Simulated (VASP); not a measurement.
Input of a VASP 6.6.1 run:

The input INCAR:

```
SYSTEM = MoWSe4
ALGO = Fast
EDIFF = 1E-6
ENCUT = 520
GGA = PE
ISIF = 2
ISMEAR = 0
LASPH = .TRUE.
LCHARG = .FALSE.
LREAL = .FALSE.
LWAVE = .FALSE.
NBANDS = 35
NELM = 100
PREC = Accurate
SIGMA = 0.02
```

Contents of KPOINTS:

```
k-points
0
G
  9 9 2
  0 0 0
```

The input POSCAR:

```
MoWSe4
1.0
    3.3203130865      0.0000000000      0.0000000000
   -1.6601565432      2.8754754814      0.0000000000
    0.0000000000      0.0000000000     15.2385691990
Mo W Se
1 1 4
Direct
    0.0000000000      0.0000000000      0.5000000000
    0.3333333333      0.6666666667      0.0000000000
    0.0000000000      0.0000000000      0.1101585785
    0.3333333333      0.6666666667      0.3904658954
    0.3333333333      0.6666666667      0.6095341046
    0.0000000000      0.0000000000      0.8898414215
```

Potentials or basis: VASP PAW PBE potentials, release 64 (Mo_sv, W_sv, Se).

Launch:

```bash
$ cat potpaw_PBE.64/Mo_sv/POTCAR potpaw_PBE.64/W_sv/POTCAR potpaw_PBE.64/Se/POTCAR > POTCAR
$ mpirun -np 1 vasp_std > vasp.out
```

Task: Estimate the pressure.

Result: 0.2 GPa.

Task: What does it give for the largest force?

Result: 0.039 eV/Å.

Forces in eV/Å, atoms in the order of the input:
```
Mo   0.000  0.000  0.000
W    0.000  0.000  0.000
Se   0.000  0.000  0.039
Se   0.000  0.000 -0.029
Se   0.000  0.000  0.029
Se   0.000  0.000 -0.039
```

Caveat: this functional lacks dispersion, which binds the layers, so the pressure and a relaxed spacing across them are unreliable.

Time and hardware: the PBE single point behind this (6 atoms in its input) took 1.7 min of wall time on one MPI rank of AMD EPYC 9R45 (Zen 5). The host was shared with other jobs, which can slow a run.
